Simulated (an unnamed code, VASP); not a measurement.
# AlP in two plane-wave programs

Aim: how closely do two programs agree when they are given the same cell, functional and k mesh? The cell is taken from a series of runs on this material, whose earlier steps may have relaxed, scaled, displaced or heated it; both programs get it as it stands.

Calculated with the unnamed code; plane waves, with VASP 6.6.1 beside it; LDA.

## Step 1: The starting structure

Symmetry: P6_3mc, No. 186, hexagonal system. Conventional cell: a = 3.863 Å, b = 3.863 Å, c = 6.341 Å, α = 90.00°, β = 90.00°, γ = 120.00°. Al has 4 P at 2.37 to 2.38 Å nearest. P has 4 Al at 2.37 to 2.38 Å nearest. Farther neighbours are not listed.

## Step 2: unnamed code: G0W0 gap, LDA

The unnamed code runs on its default PAW (the set named soft_2) files.

Quasiparticle shifts depend on high empty states and on the cores, so they are the hardest test of two PAW sets.

input.yaml reads:

```yaml
crystal:
  lattice:
    - [3.8634827889, 0.0, 0.0]
    - [-1.9317413945, 3.3458742423, 0.0]
    - [0.0, 0.0, 6.34144315]
  atoms:
    - { symbol: Al, position: [0.3333333333, 0.6666666667, 6.9e-05] }
    - { symbol: Al, position: [0.6666666667, 0.3333333333, 0.500069] }
    - { symbol: P, position: [0.3333333333, 0.6666666667, 0.374931] }
    - { symbol: P, position: [0.6666666667, 0.3333333333, 0.874931] }
kpoints:
  mp_grid: { grid: [3, 3, 2] }
hamiltonian:
  xc: lda
scf:
  occupations: { method: fixed }
gw:
  n_empty_bands: 75
  ecut_chi: 114.29
  qp_bands: [v2, c2]
  qp_kpoints: [[0.0, 0.0, 0.0], [0.3333333333333, 0.3333333333333, 0.0]]
  screening: { model: contour_deformation }
```

On the command line:

```
$ dft run input.yaml --threads 1 --pin off --max-ram 1382MiB --backend cpu --events-out ev --progress --plain --runs-dir out
```

Numbers of over 12 decimals in the logs are rounded to 6 here.

What it wrote:

```text
Engine: dft, aarch64-unknown-linux-gnu
Pseudopotentials: kind: paw
Pseudopotential: Al, paw, valence charge 3, recommended cutoff 420 eV (normal), Al.paw
Pseudopotential: P, paw, valence charge 5, recommended cutoff 420 eV (normal), P.paw
Functional definition: SPW92
  exchange = slater_x
  correlation = pw_c
Crystal: 4 atoms, lattice volume = 81.974 Å³
Basis set: ecut = 420 eV, 1617 PW (Γ)
Bands: 12, of which v1, the nominal top of the filled ones, is band 8 counted from 1 (7 counted from 0)
Symmetry: 12 space group operations
Space group: P63mc (ITA 186), of the structure as read, at distance tolerance 4.3e-5 Å
k-points: 6 of 18
Non-local potential: Al, projectors of the file, l = 0: 2, l = 1: 2, l = 2: 1
Non-local potential: P, projectors of the file, l = 0: 2, l = 1: 2, l = 2: 2
PAW form: soft (Blöchl's): semilocal exchange-correlation on the pseudo side does not see the compensation charge
PAW frozen core: Al, regenerated for the run's functional, and the local potential with it (the file was generated under x = pbe(κ = 0.804, μ = 0.219515), c = pbe(β = 0.066725))
PAW frozen core: P, regenerated for the run's functional, and the local potential with it (the file was generated under x = pbe(κ = 0.804, μ = 0.219515), c = pbe(β = 0.066725))
PAW one-centre angular grid: Al, 110 points (default); XC on 64 Gauss nodes
PAW one-centre angular grid: P, 110 points (default); XC on 64 Gauss nodes
Initial density: superposition of atomic densities (neutral atoms: chi_scale 0, normalization atom), corrected by the library's trained network
Initial wavefunctions: pseudopotential atomic-orbital guess
Functional: x = slater, c = lda
SCF iter   1: F=—  HF=-2479.664004 eV  |F-HF|=—  |Δ(HF+E_count)|=         —  Δρ=3.85e-3  dr2=8.51e-3  ethr=1.77e-3  ⟨swp⟩=5.2  Hψ=452  notcnv=0  defer=10
preconditioner: auto → none  [insulator: Δε(μ)=2.062 eV  Ē_g=8.189 eV  n_scr=10 (ndim 8)  ℏωp=16.4 eV  f_vac=0.000  ε∞_Penn≈5.0]
SCF iter   2: F=—  HF=-2479.660532 eV  |F-HF|=—  |Δ(HF+E_count)|=   3.47e-3  Δρ=1.74e-3  dr2=1.59e-3  ethr=5.32e-5  ⟨swp⟩=2.2  Hψ=158  notcnv=0  defer=11
SCF iter   3: F=—  HF=-2479.660091 eV  |F-HF|=—  |Δ(HF+E_count)|=   4.41e-4  Δρ=9.46e-5  dr2=8.38e-6  ethr=9.92e-6  ⟨swp⟩=2.5  Hψ=132  notcnv=0  defer=11
SCF iter   4: F=—  HF=-2479.660090 eV  |F-HF|=—  |Δ(HF+E_count)|=   1.58e-6  Δρ=2.79e-5  dr2=8.31e-7  ethr=5.24e-8  ⟨swp⟩=2.5  Hψ=135  notcnv=0  defer=9
iter 5 did not close the SCF: its close was put off for the readings that it lacked (scf_convergence_deferred on its scf_iter line)
SCF iter   5: F=-2479.660089 eV  HF=-2479.660089 eV  |F-HF|=9.38e-9  |Δ(HF+E_count)|=   2.72e-7  Δρ=7.58e-6  dr2=3.17e-8  ethr=5.20e-9  ⟨swp⟩=2.5  Hψ=116  notcnv=0  defer=9
SCF iter   6: F=-2479.660089 eV  HF=-2479.660089 eV  |F-HF|=5.26e-9  |Δ(HF+E_count)|=  1.46e-10  Δρ=2.45e-6  dr2=6.76e-9  ethr=1.98e-10  ⟨swp⟩=5.5  Hψ=461  notcnv=0
SCF 1 converged in 6 iterations: F = -2479.660089 eV  dr2 = 6.76e-9
  greatest PAW one-centre occupation: 0.771 electrons in one spin orbital (limit 2), on the P atom at site 3 (counted from 0), in its partial waves of l = 0
NSCF: frozen V_eff on 6 k-points
G₀W₀ screening: q 1/6
[... further progress lines ...]
NSCF: frozen V_eff on 1 k-points
NSCF: frozen V_eff on 1 k-points
SCF converged after 6 iterations
Free energy (F): -2479.660089 eV
Harris-Foulkes:  -2479.660089 eV  (|F-HF|=5.26e-9)
Internal energy: -2479.660089 eV  (E = F + TS)
E sigma→0 (E₀):  -2479.660089 eV
Fermi energy:    4.959017 eV
--- Per-component energies (eV) ---
  E_band       = 6.776318
  E_kinetic    = 189.034869
  E_local      = -171.760201  (includes V_loc(G=0)·N_el)
  E_nonlocal   = 92.880561
  E_hartree    = 51.236773
  E_xc         = -201.562883
  E_vxc        = -181.028623  (∫ρ·V_xc dr)
  E_paw        = -1967.013951  (= ΣΔE_a)
  E_vpaw       = -24.824758  (= ΣTr[D̂ρ^β])
  E_aug_tail   = -0.000001  (compensation charges beyond the density's cutoff)
  E_ewald      = -472.821392
  E_core_change = 0.346136  (= ΣΔE_core)
  E_smearing   = -0.000000  (= −TS)
  E_closure    = 0.000000  (closes the sum)
  Σ components = -2479.660089   (vs F -2479.660089, Δ=0.00e0)
--- Band table (eV; the first three rows and the last of 6) ---
  k-point 0: bands = [... 4 lower, 4.0218, 4.8373, 4.9590, 4.9590, 7.1729, 8.0053, 9.0630, 9.0630]
  k-point 1: bands = [... 4 lower, 4.4429, 4.4429, 4.4429, 4.4429, 7.9942, 7.9942, 9.5812, 9.5812]
  k-point 2: bands = [... 4 lower, 1.5066, 2.9876, 3.6939, 4.2909, 7.0516, 8.5600, 9.0222, 9.7412]
  k-point 5: bands = [... 4 lower, 1.4470, 1.4470, 3.7076, 3.7076, 7.9044, 7.9044, 9.5073, 9.5073]
--- G₀W₀: contour deformation, 6 samples at zero and on the imaginary axis and 1 off it, 18 q-points, 75 empty bands' worth ---
  eigenvalues of the whole cell's RPA ε∞ on this k-mesh (on a slab, of 1 + 4πα/V) = 8.1375, 13.5704, 13.5704; static W/v taken at q = 0 is 0.082576
  bands read: the sum over 83 bands ends inside a degenerate multiplet in 4 slots, whose members it reads at an even weight; the widest, k=0: bands 83 to 84 (counted from 1) at 1/2 each
    ik  band        ε_KS         Σx   Σc(E_QP)       V_xc       Z   E_QP_lin       E_QP  E_QP is
     0     7      4.9590   -16.2499     1.9916   -14.0772  0.7592     4.7775     4.7779  root
     0     8      4.9590   -16.2499     1.9916   -14.0772  0.7592     4.7775     4.7779  root
     0     9      7.1729    -7.0968    -4.1330   -11.9435  0.7756     7.8928     7.8866  root
     0    10      8.0053    -8.4559    -4.3025   -13.5313  0.7712     8.7864     8.7782  root
     4     7      2.3141   -15.1233     2.5288   -12.3228  0.7350     2.0408     2.0423  root
     4     8      2.4816   -15.1743     2.4932   -12.3721  0.7342     2.1735     2.1725  root
     4     9      7.0034    -4.7443    -3.8102    -8.9868  0.7874     7.4378     7.4358  root
     4    10     10.9510    -7.5090    -4.9031   -13.2238  0.7350    11.7707    11.7627  root
```

It took 8.4 s on 1 thread of Arm Neoverse V1, shared host; peak memory 0.3 GiB.

In the SCF lines HF is the Harris–Foulkes energy and dr2 the Hartree energy of the density residual, in eV; the loop may stop once dr2 is under the threshold and the program's other checks hold. Hψ counts applications of the Hamiltonian.

## Step 3: VASP: G0W0 gap, LDA

The same cell, functional (in two slightly different forms) and mesh now go to VASP, with its own data sets.

Lines of VASP's logs that name or quote its potential files are left out.

The run reads the wave functions of an earlier VASP run, which isn't shown here.

INCAR reads:

```
SYSTEM = AlP
PREC = Accurate
ENCUT = 300
ISMEAR = 0
SIGMA = 0.01
LREAL = .FALSE.
GGA = CA
NBANDS = 83
ALGO = EVGW0
NELMGW = 1
ENCUTGW = 114.29
NOMEGA = 64
PRECFOCK = Fast
NBANDSGW = 16
LWAVE = .FALSE.
LCHARG = .FALSE.
```

POSCAR reads:

```
AlP
1.0
    3.8634827889      0.0000000000      0.0000000000
   -1.9317413945      3.3458742423      0.0000000000
    0.0000000000      0.0000000000      6.3414431500
Al P
2 2
Direct
    0.3333333333      0.6666666667      0.0000690000
    0.6666666667      0.3333333333      0.5000690000
    0.3333333333      0.6666666667      0.3749310000
    0.6666666667      0.3333333333      0.8749310000
```

KPOINTS reads:

```
Automatic mesh
0
Gamma
3 3 2
0 0 0
```

PAW data sets: Al_GW and P_GW (LDA family, release 64).

On the command line:

```
$ export OMP_NUM_THREADS=4
$ mpirun -np 1 vasp_std
```

What it wrote:

```text
[banner, memory and clock lines left out]
running    1 mpi-ranks, on    1 nodes
 distrk:  each k-point on    1 cores,    1 groups
 distr:  one band on    1 cores,    1 groups
 Offloading initialized ...    1 GPUs detected
 POSCAR found type information on POSCAR AlP
 POSCAR found :  2 types and       4 ions
|                                                                             |
|           W    W    AA    RRRRR   N    N  II  N    N   GGGG   !!!           |
|           W    W   A  A   R    R  NN   N  II  NN   N  G    G  !!!           |
|           W    W  A    A  R    R  N N  N  II  N N  N  G       !!!           |
|           W WW W  AAAAAA  RRRRR   N  N N  II  N  N N  G  GGG   !            |
|           WW  WW  A    A  R   R   N   NN  II  N   NN  G    G                |
|           W    W  A    A  R    R  N    N  II  N    N   GGGG   !!!           |
|                                                                             |
|     The default for ENCUTGWSOFT is different in this version of VASP.       |
|     please manually set ENCUTGWSOFT =114.29 in the INCAR file.              |
|                                                                             |

 LDA part: xc-table for (Slater(with rela. corr.)+CA(PZ))
 , standard interpolation
 found WAVECAR, reading the header
 POSCAR, INCAR and KPOINTS ok, starting setup
 FFT: planning ... GRIDC
 FFT: planning ... GRID_SOFT
 FFT: planning ... GRID
 reading WAVECAR
 the WAVECAR file was read successfully
 initial charge from wavefunction

 The Fermi energy was updated, please check that it is located mid-gap
 values below the HOMO (VB) or above the LUMO (CB) will cause erroneous energies
 E-fermi :   4.8951

 calculate exact exchange contribution
 the WAVEDER file was read successfully
energies w=
    0.000    0.000    0.483    0.000    0.965    0.000    1.445    0.000
    1.922    0.000    2.394    0.000    2.862    0.000    3.325    0.000
    3.781    0.000    4.232    0.000    4.676    0.000    5.114    0.000
    5.546    0.000    5.972    0.000    6.393    0.000    6.809    0.000
    7.221    0.000    7.629    0.000    8.034    0.000    8.437    0.000
    8.838    0.000    9.238    0.000    9.639    0.000   10.041    0.000
   10.445    0.000   10.852    0.000   11.264    0.000   11.681    0.000
   12.105    0.000   12.537    0.000   12.979    0.000   13.432    0.000
   13.898    0.000   14.380    0.000   14.878    0.000   15.397    0.000
   15.938    0.000   16.504    0.000   17.100    0.000   17.730    0.000
   18.398    0.000   19.110    0.000   19.872    0.000   20.692    0.000
   21.580    0.000   22.546    0.000   23.604    0.000   24.770    0.000
   26.064    0.000   27.512    0.000   29.145    0.000   31.004    0.000
   33.142    0.000   35.630    0.000   38.563    0.000   42.075    0.000
   46.356    0.000   51.690    0.000   58.516    0.000   67.552    0.000
   80.063    0.000   98.501    0.000  128.319    0.000  184.603    0.000
 responsefunction array rank=     245
 LDA part: xc-table for (Slater(with rela. corr.)+CA(PZ))
 , standard interpolation

 allocating  64 responsefunctions rank=   245
 shmem allocating  64 responsefunctions rank=   245
 response function shared by NCSHMEM nodes    1
 Doing            64  frequencies on each core in blocks of            64
NQ=   1    0.0000    0.0000    0.0000,
|.........|.........|.........|.........|.........|.........|.........|.........
 performed         37000 updates of chi_q(r,r)
 total number of BLAS operations         18.02 Gflops
NQ=   2    0.3333    0.0000    0.0000,
|.........|.........|.........|.........|.........|.........|.........|.........
 performed        106000 updates of chi_q(r,r)
 total number of BLAS operations         47.40 Gflops
NQ=   3    0.3333    0.3333    0.0000,
|.........|.........|.........|.........|.........|.........|.........|.........
 performed        154000 updates of chi_q(r,r)
 total number of BLAS operations         65.37 Gflops
NQ=   4    0.0000    0.0000    0.5000,
|.........|.........|.........|.........|.........|.........|.........|.........
 performed        191000 updates of chi_q(r,r)
 total number of BLAS operations         79.38 Gflops
NQ=   5    0.3333    0.0000    0.5000,
|.........|.........|.........|.........|.........|.........|.........|.........
 performed        260000 updates of chi_q(r,r)
 total number of BLAS operations        105.77 Gflops
NQ=   6    0.3333    0.3333    0.5000,
|.........|.........|.........|.........|.........|.........|.........|.........
 performed        308000 updates of chi_q(r,r)
 total number of BLAS operations        125.80 Gflops
 resolving degeneracies of screened two electron integrals

 calculate QP shifts <psi_nk| G(iteration)W_0 |psi_nk>: iteration 1
 entering main loop
```

Parts of OUTCAR (step 3):

```text
ion  position               nearest neighbor table
   1  0.333  0.667  0.000-   4 2.37   4 2.37   4 2.37   3 2.38
   2  0.667  0.333  0.500-   3 2.37   3 2.37   3 2.37   4 2.38
   3  0.333  0.667  0.375-   2 2.37   2 2.37   2 2.37   1 2.38
   4  0.667  0.333  0.875-   1 2.37   1 2.37   1 2.37   2 2.38

  LATTYP: Found a hexagonal cell.
 ALAT       =     3.8634827889
 C/A-ratio  =     1.6413799405

 Subroutine GETGRP returns: Found 12 space group operations
 (whereof  6 operations were pure point group operations)

The static configuration has the point symmetry C_3v.
 The point group associated with its full space group is C_6v.

 Found      6 irreducible k-points:

   k-points           NKPTS =      6   k-points in BZ     NKDIM =     18   number of bands    NBANDS=     83

   dimension x,y,z NGX =    24 NGY =   24 NGZ =   36
   dimension x,y,z NGXF=    48 NGYF=   48 NGZF=   72

   ENCUT  =  300.0 eV  22.05 Ry    4.70 a.u.   5.46  5.46  8.96*2*pi/ulx,y,z

   NELECT =      16.0000    total number of electrons

  energy-cutoff  :      300.00
  volume of cell :       81.97
      direct lattice vectors                 reciprocal lattice vectors
     3.863482789  0.000000000  0.000000000     0.258833818  0.149437774 -0.000000000
    -1.931741394  3.345874242  0.000000000     0.000000000  0.298875549  0.000000000
     0.000000000  0.000000000  6.341443150     0.000000000 -0.000000000  0.157692812

 k-points in reciprocal lattice and weights: Automatic mesh
   0.00000000  0.00000000  0.00000000       0.056
   0.33333333  0.00000000  0.00000000       0.333
   0.33333333  0.33333333  0.00000000       0.111
   0.00000000  0.00000000  0.50000000       0.056
   0.33333333  0.00000000  0.50000000       0.333
   0.33333333  0.33333333  0.50000000       0.111

 E-fermi :   4.8951

 QP shifts <psi_nk| G(iteration)W_0 |psi_nk>: iteration 1
 for sc-GW calculations column KS-energies equals QP-energies in previous step
 and V_xc(KS)=  KS-energies - (<T + V_ion + V_H > + <T+V_H+V_ion>^1  + <V_x>^1)
 k-point   1 :       0.0000    0.0000    0.0000
  band No.  KS-energies  QP-energies   sigma(KS)   V_xc(KS)     V^pw_x(r,r')   Z            occupation Imag(sigma)
    ...
      5       2.9340       2.6728     -12.0902     -11.7419     -14.3367       0.7503       2.0000       0.0543
      6       3.7524       3.6380     -12.2073     -12.0562     -13.9195       0.7571       2.0000       0.0454
      7       3.8747       3.6966     -12.3753     -12.1400     -14.3010       0.7571       2.0000       0.0494
      8       3.8747       3.6966     -12.3753     -12.1400     -14.3010       0.7571       2.0000       0.0494
      9       6.0909       6.8062      -8.9773      -9.9099      -5.0824       0.7670       0.0000      -0.0625
     10       6.9287       7.6800      -9.5265     -10.5112      -5.4951       0.7630       0.0000      -0.0666
     11       7.9724       8.6766      -8.7726      -9.7028      -4.6603       0.7569       0.0000      -0.0761
     12       7.9724       8.6766      -8.7726      -9.7028      -4.6603       0.7569       0.0000      -0.0761
    ...

 k-point   2 :       0.3333    0.0000    0.0000
  band No.  KS-energies  QP-energies   sigma(KS)   V_xc(KS)     V^pw_x(r,r')   Z            occupation Imag(sigma)
    ...
      5       0.4205       0.1375     -11.4618     -11.0710     -14.2466       0.7242       2.0000       0.1073
      6       1.8972       1.5821     -11.6689     -11.2431     -14.1504       0.7399       2.0000       0.0654
      7       2.6053       2.4251     -11.5203     -11.2804     -13.4142       0.7509       2.0000       0.0492
      8       3.2038       2.9776     -12.1488     -11.8487     -14.2267       0.7539       2.0000       0.0526
      9       5.9656       6.5535      -8.3775      -9.1383      -4.6001       0.7728       0.0000      -0.0598
     10       7.4778       8.1068      -8.7064      -9.5294      -4.6484       0.7644       0.0000      -0.0724
     11       7.9395       8.6187      -9.0894      -9.9818      -5.0712       0.7610       0.0000      -0.0743
     12       8.6550       9.3403      -8.7154      -9.6176      -4.4968       0.7596       0.0000      -0.0879
    ...

 k-point   3 :       0.3333    0.3333    0.0000
  band No.  KS-energies  QP-energies   sigma(KS)   V_xc(KS)     V^pw_x(r,r')   Z            occupation Imag(sigma)
    ...
      5      -0.3074      -0.6713     -10.5802     -10.0758     -13.4821       0.7213       2.0000       0.1288
      6       1.2230       0.9503     -11.1568     -10.7872     -13.5775       0.7377       2.0000       0.0746
      7       1.2230       0.9503     -11.1568     -10.7872     -13.5775       0.7377       2.0000       0.0746
      8       1.3909       1.0806     -11.2739     -10.8534     -13.6446       0.7379       2.0000       0.0712
      9       5.9154       6.3725      -7.8421      -8.4282      -4.1692       0.7799       0.0000      -0.0582
     10       9.8675      10.7117      -9.9249     -11.0641      -5.3570       0.7411       0.0000      -0.1283
     11       9.8675      10.7117      -9.9249     -11.0641      -5.3570       0.7411       0.0000      -0.1283
     12       9.9010      10.5020      -8.9993      -9.7916      -4.7271       0.7587       0.0000      -0.1149
    ...

 k-point   4 :       0.0000    0.0000    0.5000
  band No.  KS-energies  QP-energies   sigma(KS)   V_xc(KS)     V^pw_x(r,r')   Z            occupation Imag(sigma)
    ...
      5       3.3567       3.1332     -12.1975     -11.9009     -14.2943       0.7534       2.0000       0.0518
      6       3.3567       3.1332     -12.1975     -11.9009     -14.2943       0.7534       2.0000       0.0518
      7       3.3567       3.1332     -12.1975     -11.9009     -14.2943       0.7534       2.0000       0.0518
      8       3.3567       3.1332     -12.1975     -11.9009     -14.2943       0.7534       2.0000       0.0518
      9       6.9103       7.6511      -8.9969      -9.9690      -4.9234       0.7620       0.0000      -0.0688
     10       6.9103       7.6511      -8.9969      -9.9690      -4.9234       0.7620       0.0000      -0.0688
     11       8.4934       9.2069      -8.7623      -9.7097      -4.5176       0.7531       0.0000      -0.0866
     12       8.4934       9.2069      -8.7623      -9.7097      -4.5176       0.7531       0.0000      -0.0866
    ...

[... 2 further parts left out ...]
```

## Step 4: Side by side

Known differences besides the potentials themselves: the two LDA forms differ slightly; fixed occupations in the unnamed code, narrow Gaussian smearing in VASP; the cutoff is 420 eV in the unnamed code and 300 eV in VASP; VASP's log shows a relativistic correction to its local exchange, the unnamed code's none; the unnamed code integrates over frequency by contour deformation, VASP on a grid of NOMEGA points; the unnamed code's G0W0 levels solve the quasiparticle equation, VASP's are linearised. Total energies have different zeros and are not compared.

Both answers:

| quantity | unnamed code | VASP | difference |
| --- | --- | --- | --- |
| G0W0 gap on the mesh (eV) | 2.66 | 2.68 | -0.02 |
| Kohn-Sham gap under it (eV) | 2.04 | 2.04 | 0.00 |

## Step 5: Outcome

| Item | Value |
| --- | --- |
| difference in G0W0 gap on the mesh (G0W0 gap, LDA) | -0.018 eV |

In words: The difference in G0W0 gap on the mesh is -0.018 eV (G0W0 gap, LDA). How closely two codes agree says nothing of how well the functional describes the real material.

[Lines on the potential files, build, host, timing and source positions are cut from VASP's logs without a mark.]

[Logs are printed without paths, hosts, clocks, repeated set-up lines and the standing remarks that a program may print on its own settings, such as how far it seeks lower states.]

[Hosts, paths, dates, database ids (printed as entryN), source tags and the programs' standing remarks are cut or masked in the printed files.]

[VASP runs that did not converge can be left out without a line of their own.]
